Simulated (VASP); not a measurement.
# Li3Ag (Fm-3m) in VASP: notebook

The runs below take Li3Ag through single point, relaxation of cell and atoms, with PBEsol+D3(BJ), BLYP+D3(BJ), LDA.

Program: VASP 6.6.1. These are calculated values, not measurements. Logs are shortened: lines on timing, memory, paths and dates and some standing lists are left out, and cuts for length are marked.

### 1 The cell of the first run

Symmetry: Fm-3m, No. 225, cubic system. The conventional cell has a = 6.185 Å, b = 6.185 Å, c = 6.185 Å, α = 90.00°, β = 90.00°, γ = 90.00°. Within 3.5 Å of Li (site symmetry -43m) lie 10 Li at 2.68 to 3.09 Å and 4 Ag at 2.68 Å. Li (site symmetry m-3m) has 8 Li at 2.68 Å and 6 Ag at 3.09 Å within 3.5 Å. Ag (site symmetry m-3m) has 14 Li at 2.68 to 3.09 Å within 3.5 Å.

### 2 Single point, PBEsol+D3(BJ)

The input, INCAR:

```
PREC = Accurate
ENCUT = 520
EDIFF = 1E-6
ISMEAR = -1
SIGMA = 0.1
LREAL = False
LASPH = True
NELM = 80
ALGO = Normal
ISIF = 2
LWAVE = False
LCHARG = False
GGA = PS
IVDW = 12
NBANDS = 18
```

The input, KPOINTS:

```
regular mesh
0
Gamma
  6 6 6
```

The input, POSCAR:

```
Li3Ag
1.0
    0.0000000000      3.0924319685      3.0924319685
    3.0924319685      0.0000000000      3.0924319685
    3.0924319685      3.0924319685      0.0000000000
Li Ag
3 1
Direct
    0.2500000000      0.2500000000      0.2500000000
    0.7500000000      0.7500000000      0.7500000000
    0.5000000000      0.5000000000      0.5000000000
    0.0000000000      0.0000000000      0.0000000000
```

Potentials or basis: VASP PAW PBE potentials, release 64 (Li_sv, Ag).

Command:

```
$ cat potpaw_PBE.64/Li_sv/POTCAR potpaw_PBE.64/Ag/POTCAR > POTCAR
$ mpirun -np 1 vasp_std > vasp.out
```

OUTCAR:

```text
PREC = Accurate
   ENCUT = 520
   EDIFF = 1E-6
   ISMEAR = -1
   LREAL = False
   LASPH = True
   NELM = 80
   ISIF = 2
   GGA = PS
   IVDW = 12
 IVDW          = 12

 ion  position               nearest neighbor table
   1  0.250  0.250  0.250-   4 2.68   4 2.68   4 2.68   4 2.68
   2  0.750  0.750  0.750-   4 2.68   4 2.68   4 2.68   4 2.68
   3  0.500  0.500  0.500-   4 3.09   4 3.09   4 3.09   4 3.09   4 3.09   4 3.09
   4  0.000  0.000  0.000-   2 2.68   1 2.68   2 2.68   1 2.68   2 2.68   2 2.68   1 2.68   1 2.68
                             3 3.09   3 3.09   3 3.09   3 3.09   3 3.09   3 3.09

  LATTYP: Found a face centered cubic cell.
 ALAT       =     6.1848639370

  Lattice vectors:

 A1 = (   0.0000000000,   3.0924319685,   3.0924319685)
 A2 = (   3.0924319685,   0.0000000000,   3.0924319685)
 A3 = (   3.0924319685,   3.0924319685,   0.0000000000)

Analysis of symmetry for initial positions (statically):
=====================================================================
 Subroutine PRICEL returns:
 Original cell was already a primitive cell.

 Routine SETGRP: Setting up the symmetry group for a
 face centered cubic supercell.

 Subroutine GETGRP returns: Found 48 space group operations
 (whereof 48 operations were pure point group operations)
 out of a pool of 48 trial point group operations.

The static configuration has the point symmetry O_h .

Analysis of symmetry for dynamics (positions and initial velocities):
=====================================================================
 Subroutine PRICEL returns:
 Original cell was already a primitive cell.

 Routine SETGRP: Setting up the symmetry group for a
 face centered cubic supercell.

 Subroutine GETGRP returns: Found 48 space group operations
 (whereof 48 operations were pure point group operations)
 out of a pool of 48 trial point group operations.

The dynamic configuration has the point symmetry O_h .

 Subroutine INISYM returns: Found 48 space group operations
 (whereof 48 operations are pure point group operations),
 and found     1 'primitive' translations

----------------------------------------------------------------------------------------

                                     Primitive cell

  volume of cell :      59.1467

  direct lattice vectors                    reciprocal lattice vectors
     0.000000000  3.092431969  3.092431969    -0.161685044  0.161685044  0.161685044
     3.092431969  0.000000000  3.092431969     0.161685044 -0.161685044  0.161685044
     3.092431969  3.092431969  0.000000000     0.161685044  0.161685044 -0.161685044

  length of vectors
     4.373359231  4.373359231  4.373359231     0.280046712  0.280046712  0.280046712

  position of ions in fractional coordinates (direct lattice)
     0.250000000  0.250000000  0.250000000
     0.750000000  0.750000000  0.750000000
     0.500000000  0.500000000  0.500000000
     0.000000000  0.000000000  0.000000000

  ion indices of the primitive-cell ions
   primitive index   ion index
                 1           1
                 2           2
                 3           3
                 4           4

----------------------------------------------------------------------------------------

 KPOINTS: regular mesh

Automatic generation of k-mesh.
 Grid dimensions read from file:
 generate k-points for:    6    6    6

 Generating k-lattice:

  Cartesian coordinates                     Fractional coordinates (reciprocal lattice)
    -0.026947507  0.026947507  0.026947507     0.166666667  0.000000000  0.000000000
     0.026947507 -0.026947507  0.026947507     0.000000000  0.166666667  0.000000000
     0.026947507  0.026947507 -0.026947507     0.000000000  0.000000000  0.166666667

  Length of vectors
     0.046674452  0.046674452  0.046674452

  Shift w.r.t. Gamma in fractional coordinates (k-lattice)
     0.000000000  0.000000000  0.000000000

 Subroutine IBZKPT returns following result:
 ===========================================

 Found     16 irreducible k-points:

 Following reciprocal coordinates:
            Coordinates               Weight
  0.000000  0.000000  0.000000      1.000000
  0.166667  0.000000  0.000000      8.000000
  0.333333  0.000000  0.000000      8.000000
  0.500000  0.000000  0.000000      4.000000
  0.166667  0.166667  0.000000      6.000000
  0.333333  0.166667  0.000000     24.000000
[... 8 lines left out ...]
 -0.333333  0.333333  0.166667     24.000000
 -0.333333  0.500000  0.166667     12.000000
   k-points           NKPTS =     16   k-points in BZ     NKDIM =     16   number of bands    NBANDS=     18
   number of dos      NEDOS =    301   number of ions     NIONS =      4
   total plane-waves  NPLWV =  46656
   dimension x,y,z NGX =    36 NGY =   36 NGZ =   36
   dimension x,y,z NGXF=    72 NGYF=   72 NGZF=   72
   ions per type =               3   1
   NGX,Y,Z   is equivalent  to a cutoff of  13.68, 13.68, 13.68 a.u.
   NGXF,Y,Z  is equivalent  to a cutoff of  27.37, 27.37, 27.37 a.u.
 SYSTEM =  unknown system
   PREC   = accura    normal or accurate (medium, high low for compatibility)
   ISTART =      0    job   : 0-new  1-cont  2-samecut
   ICHARG =      2    charge: 1-file 2-atom 10-const
   ISPIN  =      1    spin polarized calculation?
   LNONCOLLINEAR =      F non collinear calculations
   LSORBIT =      F    spin-orbit coupling
   LASPH  =      T    aspherical Exc in radial PAW
   ENCUT  =  520.0 eV  38.22 Ry    6.18 a.u.   8.13  8.13  8.13*2*pi/ulx,y,z
   NELM   =     80;   NELMIN=  2; NELMDL= -5     # of ELM steps
   EDIFF  = 0.1E-05   stopping-criterion for ELM
   LREAL  =      F    real-space projection
   EDIFFG = 0.1E-04   stopping-criterion for IOM
   NSW    =      0    number of steps for IOM
   IBRION =     -1    ionic relax: 0-MD 1-quasi-New 2-CG
   NFREE  =      0    steps in history (QN), initial steepest desc. (CG)
   ISIF   =      2    stress and relaxation
   ISYM   =      2    0-nonsym 1-usesym 2-fastsym
   POTIM  = 0.5000    time-step for ionic-motion
   TEBEG  =    0.0;   TEEND  =   0.0 temperature during run
   PSTRESS=    0.0 pullay stress
   NELECT =      20.0000    total number of electrons
   NUPDOWN=      -1.0000    fix difference up-down
   EMIN   =  10.00;   EMAX   =-10.00  energy-range for DOS
   EFERMI =   0.00;   METHOD = LEGACY
   ISMEAR =    -1;   SIGMA  =   0.10  broadening in eV -4-tet -1-fermi 0-gaus
   EFERMI_NEDOS =   21; number of points for ismear=-14 and -15
   IALGO  =     38    algorithm
   IMIX   =      4    mixing-type and parameters
     AMIX     =   0.40;   BMIX     =  1.00
     AMIX_MAG =   1.60;   BMIX_MAG =  1.00
  volume/ion in A,a.u.               =      14.79        99.79
  Fermi-wavevector in a.u.,A,eV,Ry     =   1.140533  2.155296 17.698682  1.300816
  Thomas-Fermi vector in A             =   2.277235
   LORBIT       =      0    0 simple, 1 ext, 2 COOP (PROOUT), +10 PAW based schemes
   GGA     = PS    functional components
   LHFCALC =     F    Hartree Fock is set to
   AEXX    =    0.0000 exact exchange contribution
   IVDW    =    12    specifies the selected vdW correction
   LEPSILON=     F    determine dielectric tensor
   LRPA    =     F    only Hartree local field effects (RPA)
 non-spin polarized calculation
  energy-cutoff  :      520.00
  volume of cell :       59.15
 maximum number of plane-waves:      1639
 NGX is ok and might be reduce to    36
   NGX = 17   NGY = 17   NGZ = 17

 number of electron      20.0000017 magnetization

 Free energy of the ion-electron system (eV)
  ---------------------------------------------------
  ext. energy  EPLUGINS =         0.00000000
  ---------------------------------------------------
  free energy    TOTEN  =        -9.67416700 eV

  energy without entropy =       -9.61709314  energy(sigma->0) =       -9.64563007

 E-fermi :   3.7241     XC(G=0):  -9.2664

 val. band max:        3.5600695209   @ k =  -0.3333   0.5000   0.1667
 cond. band min:       3.7353975800   @ k =   0.5000   0.3333   0.0000
 fundamental gap:      0.1753280590
 Fermi energy:         3.7241021966

 k-point     1 :       0.0000    0.0000    0.0000
  band No.  band energies     occupation
      1     -41.8836      2.00000
      2     -41.4854      2.00000
      3     -41.4703      2.00000
      4      -1.6198      2.00000
      5      -1.2803      2.00000
      6      -1.2803      2.00000
[... 10 lines left out ...]
     17      10.7048      0.00000
     18      10.7048      0.00000

 k-point     2 :       0.1667    0.0000    0.0000
  band No.  band energies     occupation
      1     -41.8827      2.00000
      2     -41.4846      2.00000
      3     -41.4712      2.00000
      4      -1.4110      2.00000
      5      -1.2447      2.00000
      6      -1.2447      2.00000
[... 10 lines left out ...]
     17      10.4332      0.00000
     18      11.0956      0.00000

 k-point     3 :       0.3333    0.0000    0.0000
  band No.  band energies     occupation
      1     -41.8813      2.00000
      2     -41.4826      2.00000
      3     -41.4746      2.00000
      4      -1.3432      2.00000
      5      -1.2297      2.00000
      6      -1.2297      2.00000
[... 10 lines left out ...]
     17      12.3849      0.00000
     18      12.3849      0.00000

 k-point     4 :       0.5000    0.0000    0.0000
  band No.  band energies     occupation
      1     -41.8804      2.00000
      2     -41.4794      2.00000
      3     -41.4782      2.00000
      4      -1.3444      2.00000
      5      -1.2477      2.00000
      6      -1.2477      2.00000
[... 207 lines left out ...]
      4      -1.2456      2.00000
      5      -1.2069      2.00000
      6      -1.1674      2.00000
[... 10 lines left out ...]
     17      13.7282      0.00000
     18      14.8538      0.00000

 k-point    15 :      -0.3333    0.3333    0.1667
  band No.  band energies     occupation
      1     -41.8797      2.00000
      2     -41.4793      2.00000
      3     -41.4790      2.00000
      4      -1.2580      2.00000
      5      -1.1899      2.00000
      6      -1.0800      2.00000
[... 10 lines left out ...]
     17      13.5342      0.00000
     18      14.5539      0.00000

 k-point    16 :      -0.3333    0.5000    0.1667
  band No.  band energies     occupation
      1     -41.8796      2.00000
      2     -41.4809      2.00000
      3     -41.4778      2.00000
      4      -1.3192      2.00000
      5      -1.2000      2.00000
      6      -1.0370      2.00000
[... 10 lines left out ...]
     17      14.7746      0.00000
     18      15.4452      0.00000

------------------------ aborting loop because EDIFF is reached ----------------------------------------

 Edisp (eV)   -1.13963

 E8    (eV) :    -0.7404

  FORCE on cell =-STRESS in cart. coord.  units (eV):
  Direction    XX          YY          ZZ          XY          YZ          ZX
  --------------------------------------------------------------------------------------
  -------------------------------------------------------------------------------------
  Total      -0.04212    -0.04212    -0.04212     0.00000     0.00000     0.00000
  in kB      -1.14104    -1.14104    -1.14104     0.00000     0.00000     0.00000
  external pressure =       -1.14 kB  Pullay stress =        0.00 kB

 VOLUME and BASIS-vectors are now :
 -----------------------------------------------------------------------------
  energy-cutoff  :      520.00
  volume of cell :       59.15
      direct lattice vectors                 reciprocal lattice vectors
     0.000000000  3.092431969  3.092431969    -0.161685044  0.161685044  0.161685044
     3.092431969  0.000000000  3.092431969     0.161685044 -0.161685044  0.161685044
     3.092431969  3.092431969  0.000000000     0.161685044  0.161685044 -0.161685044

 POSITION                                       TOTAL-FORCE (eV/Angst)
 -----------------------------------------------------------------------------------
      1.54622      1.54622      1.54622         0.000000      0.000000     -0.000000
      4.63865      4.63865      4.63865        -0.000000     -0.000000      0.000000
      3.09243      3.09243      3.09243         0.000000     -0.000000     -0.000000
      0.00000      0.00000      0.00000         0.000000     -0.000000     -0.000000
 -----------------------------------------------------------------------------------
    total drift:                               -0.000000      0.000000      0.000000

  FREE ENERGIE OF THE ION-ELECTRON SYSTEM (eV)
  ---------------------------------------------------
  free  energy   TOTEN  =       -10.8138019011 eV

  energy  without entropy=      -10.7567280383  energy(sigma->0) =      -10.78526497
```

Run time: 20 s. Hardware: 1 thread of AMD EPYC 7R13 (Zen 3), shared host; peak memory 0.18 GiB.

Results:

```yaml
Free_energy: -10.8138 eV
Band_gap_on_the_k_mesh: zero (band 10 reaches 7.86 eV, above the bottom of band 11 at 3.08 eV)
Dispersion_energy_per_atom: -0.285 eV
```

Caveat: the cutoff is under 1.25 times the usual one of these potentials, so pressure, stress and relaxed cells hold a basis-set (Pulay) error; the PAW data sets were made with another functional, which shifts forces and pressure a little; pairwise dispersion overbinds metals, which lowers pressure and volume.

### 3 Relaxation of cell and atoms, BLYP+D3(BJ)

This run uses another cell than the first one, of 16.41 Å³/atom, 1.110 times its volume.

The input, INCAR:

```
AGGAC = 1.0 ; AGGAX = 1.0
ALDAC = 0.0 ; ALDAX = 1.0
ALGO = Normal ; EDIFF = 1E-7
EDIFFG = -0.05 ; ENCUT = 600
GGA = B5 ; IBRION = 2
ISIF = 3 ; ISMEAR = -1
IVDW = 12 ; LASPH = True
LCHARG = False ; LREAL = False
LWAVE = False ; NELM = 100
NSW = 80 ; PREC = Accurate
SIGMA = 0.1 ; VDW_A1 = 0.4298
VDW_A2 = 4.2359 ; VDW_S6 = 1.0
VDW_S8 = 2.6996
```

The input, KPOINTS:

```
k-points
0
Gamma
  6 6 6
```

The input, POSCAR:

```
Li3Ag
1.0
    0.0000000000      3.2019500000      3.2019500000
    3.2019500000      0.0000000000      3.2019500000
    3.2019500000      3.2019500000      0.0000000000
Li Ag
3 1
Direct
    0.2500000000      0.2500000000      0.2500000000
    0.7500000000      0.7500000000      0.7500000000
    0.5000000000      0.5000000000      0.5000000000
    0.0000000000      0.0000000000      0.0000000000
```

Potentials or basis: VASP PAW PBE potentials, release 64 (Li_sv, Ag).

Command:

```
$ cat potpaw_PBE.64/Li_sv/POTCAR potpaw_PBE.64/Ag/POTCAR > POTCAR
$ mpirun -np 1 vasp_std > vasp.out
```

OUTCAR:

```text
EDIFF = 1E-7
   EDIFFG = -0.05
   ENCUT = 600
   GGA = B5
   IBRION = 2
   ISIF = 3
   ISMEAR = -1
   IVDW = 12
   LASPH = True
   LREAL = False
   NELM = 100
   NSW = 80
   PREC = Accurate
 IVDW          = 12

 ion  position               nearest neighbor table
   1  0.250  0.250  0.250-   4 2.77   4 2.77   4 2.77   4 2.77
   2  0.750  0.750  0.750-   4 2.77   4 2.77   4 2.77   4 2.77
   3  0.500  0.500  0.500-
   4  0.000  0.000  0.000-   2 2.77   2 2.77   2 2.77   1 2.77   2 2.77   1 2.77   1 2.77   1 2.77

  LATTYP: Found a face centered cubic cell.
 ALAT       =     6.4039000000

  Lattice vectors:

 A1 = (   0.0000000000,   3.2019500000,   3.2019500000)
 A2 = (   3.2019500000,   0.0000000000,   3.2019500000)
 A3 = (   3.2019500000,   3.2019500000,   0.0000000000)

Analysis of symmetry for initial positions (statically):
[... 171 lines left out ...]

 Edisp (eV)   -2.55379

 E8    (eV) :    -1.8517
[... 117 lines left out ...]
--------------------------------------- Ionic step        4  -------------------------------------------

 number of electron      19.9999992 magnetization

 Free energy of the ion-electron system (eV)
  ---------------------------------------------------
  ext. energy  EPLUGINS =         0.00000000
  ---------------------------------------------------
  free energy    TOTEN  =        -7.48488417 eV

  energy without entropy =       -7.42871511  energy(sigma->0) =       -7.45679964

 E-fermi :   4.9782     XC(G=0):  -9.0841

 val. band max:        4.9277372551   @ k =   0.5000   0.5000   0.0000
 cond. band min:       5.0105484645   @ k =   0.5000   0.3333   0.0000
 fundamental gap:      0.0828112094
 Fermi energy:         4.9782121942

 k-point     1 :       0.0000    0.0000    0.0000
  band No.  band energies     occupation
      1     -42.0775      2.00000
      2     -41.6364      2.00000
      3     -41.6173      2.00000
      4      -0.6367      2.00000
      5      -0.3978      2.00000
      6      -0.3978      2.00000
      7      -0.3978      2.00000
      8      -0.0733      2.00000
      9      -0.0733      2.00000
     10       9.2798      0.00000
     11       9.2798      0.00000
     12       9.2798      0.00000
     13      10.6926      0.00000
     14      10.6926      0.00000
[... 288 lines left out ...]
  FREE ENERGIE OF THE ION-ELECTRON SYSTEM (eV)
  ---------------------------------------------------
  free  energy   TOTEN  =       -10.6234229672 eV

  energy  without entropy=      -10.5672539017  energy(sigma->0) =      -10.59533843

 reached required accuracy - stopping structural energy minimisation
```

OSZICAR:

```text
N       E                     dE             d eps       ncg     rms          rms(c)
DAV:   1     0.103787308759E+03    0.10379E+03   -0.10180E+04   448   0.160E+03
DAV:   2     0.387400915095E+01   -0.99913E+02   -0.95362E+02   484   0.318E+02
DAV:   3    -0.827459988826E+01   -0.12149E+02   -0.12038E+02   860   0.643E+01
[... 41 lines left out ...]
DAV:   4    -0.748491703075E+01    0.12461E-02   -0.36419E-03   800   0.351E-01    0.614E-02
DAV:   5    -0.748488481660E+01    0.32214E-04   -0.74629E-04   550   0.202E-01    0.318E-02
DAV:   6    -0.748488430200E+01    0.51459E-06   -0.38882E-05   718   0.447E-02    0.604E-03
DAV:   7    -0.748488414221E+01    0.15979E-06   -0.51779E-06   562   0.225E-02    0.590E-03
DAV:   8    -0.748488417250E+01   -0.30288E-07   -0.46478E-07   482   0.727E-03
   4 F= -.10623423E+02 E0= -.10595338E+02  d E =-.222651E+00
```

CONTCAR:

```text
Li3Ag
   1.00000000000000
    -0.0000000000000000    2.9971111599239433    2.9971111599239433
     2.9971111599239433   -0.0000000000000000    2.9971111599239433
     2.9971111599239433    2.9971111599239433   -0.0000000000000000
  Li              Ag
     3     1
Direct
     0.2500000000000000    0.2500000000000000    0.2500000000000000
     0.7500000000000000    0.7500000000000000    0.7500000000000000
     0.5000000000000000    0.5000000000000000    0.5000000000000000
     1.0000000000000000    0.0000000000000000    0.0000000000000000

  0.00000000E+00  0.00000000E+00  0.00000000E+00
  0.00000000E+00  0.00000000E+00  0.00000000E+00
  0.00000000E+00  0.00000000E+00  0.00000000E+00
  0.00000000E+00  0.00000000E+00  0.00000000E+00
```

It took 2.2 min on 1 thread of AMD EPYC 7R13 (Zen 3), shared host; peak memory 0.2 GiB.

Results:

```yaml
Free_energy: -10.6234 eV
Relaxed_volume: 13.46 Å³/atom
Relaxed_cell: a = 4.239 Å, b = 4.239 Å, c = 4.239 Å, α = 60.00°, β = 60.00°, γ = 60.00°
Space_group_after_relaxing_to_0.05_Å: Fm-3m (No. 225)
Energy_gained_by_relaxing: 55.7 meV/atom
Ionic_steps: 4
Pressure_after_relaxing: 0.1 GPa
Band_gap_on_the_k_mesh: zero (band 10 reaches 9.28 eV, above the bottom of band 11 at 4.32 eV)
Dispersion_energy_per_atom: -0.785 eV
```

Step by step:
```tsv
step	energy change (eV)	largest force (eV/Å)	pressure (GPa)	volume (Å³)
1	0.0000	0.0000	-5.20	65.66
2	-0.1379	0.0000	-3.68	60.73
3	-0.2211	0.0000	-0.63	54.87
4	-0.2227	0.0000	0.11	53.84
```

Final structure:
```
Li Ag
1.0
     0.00000    2.99711    2.99711
     2.99711    0.00000    2.99711
     2.99711    2.99711    0.00000
Li Ag
3 1
Cartesian
  1.4986 1.4986 1.4986
  4.4957 4.4957 4.4957
  2.9971 2.9971 2.9971
  0.0000 2.9971 2.9971
```

Caveat: the cutoff is under 1.25 times the usual one of these potentials, so pressure, stress and relaxed cells hold a basis-set (Pulay) error; the volume moved by over 15 % at a fixed basis, so the end points are rough; the PAW data sets were made with another functional, which shifts forces and pressure a little; pairwise dispersion overbinds metals, which lowers pressure and volume.

(Part 1 of 2 ends here.)
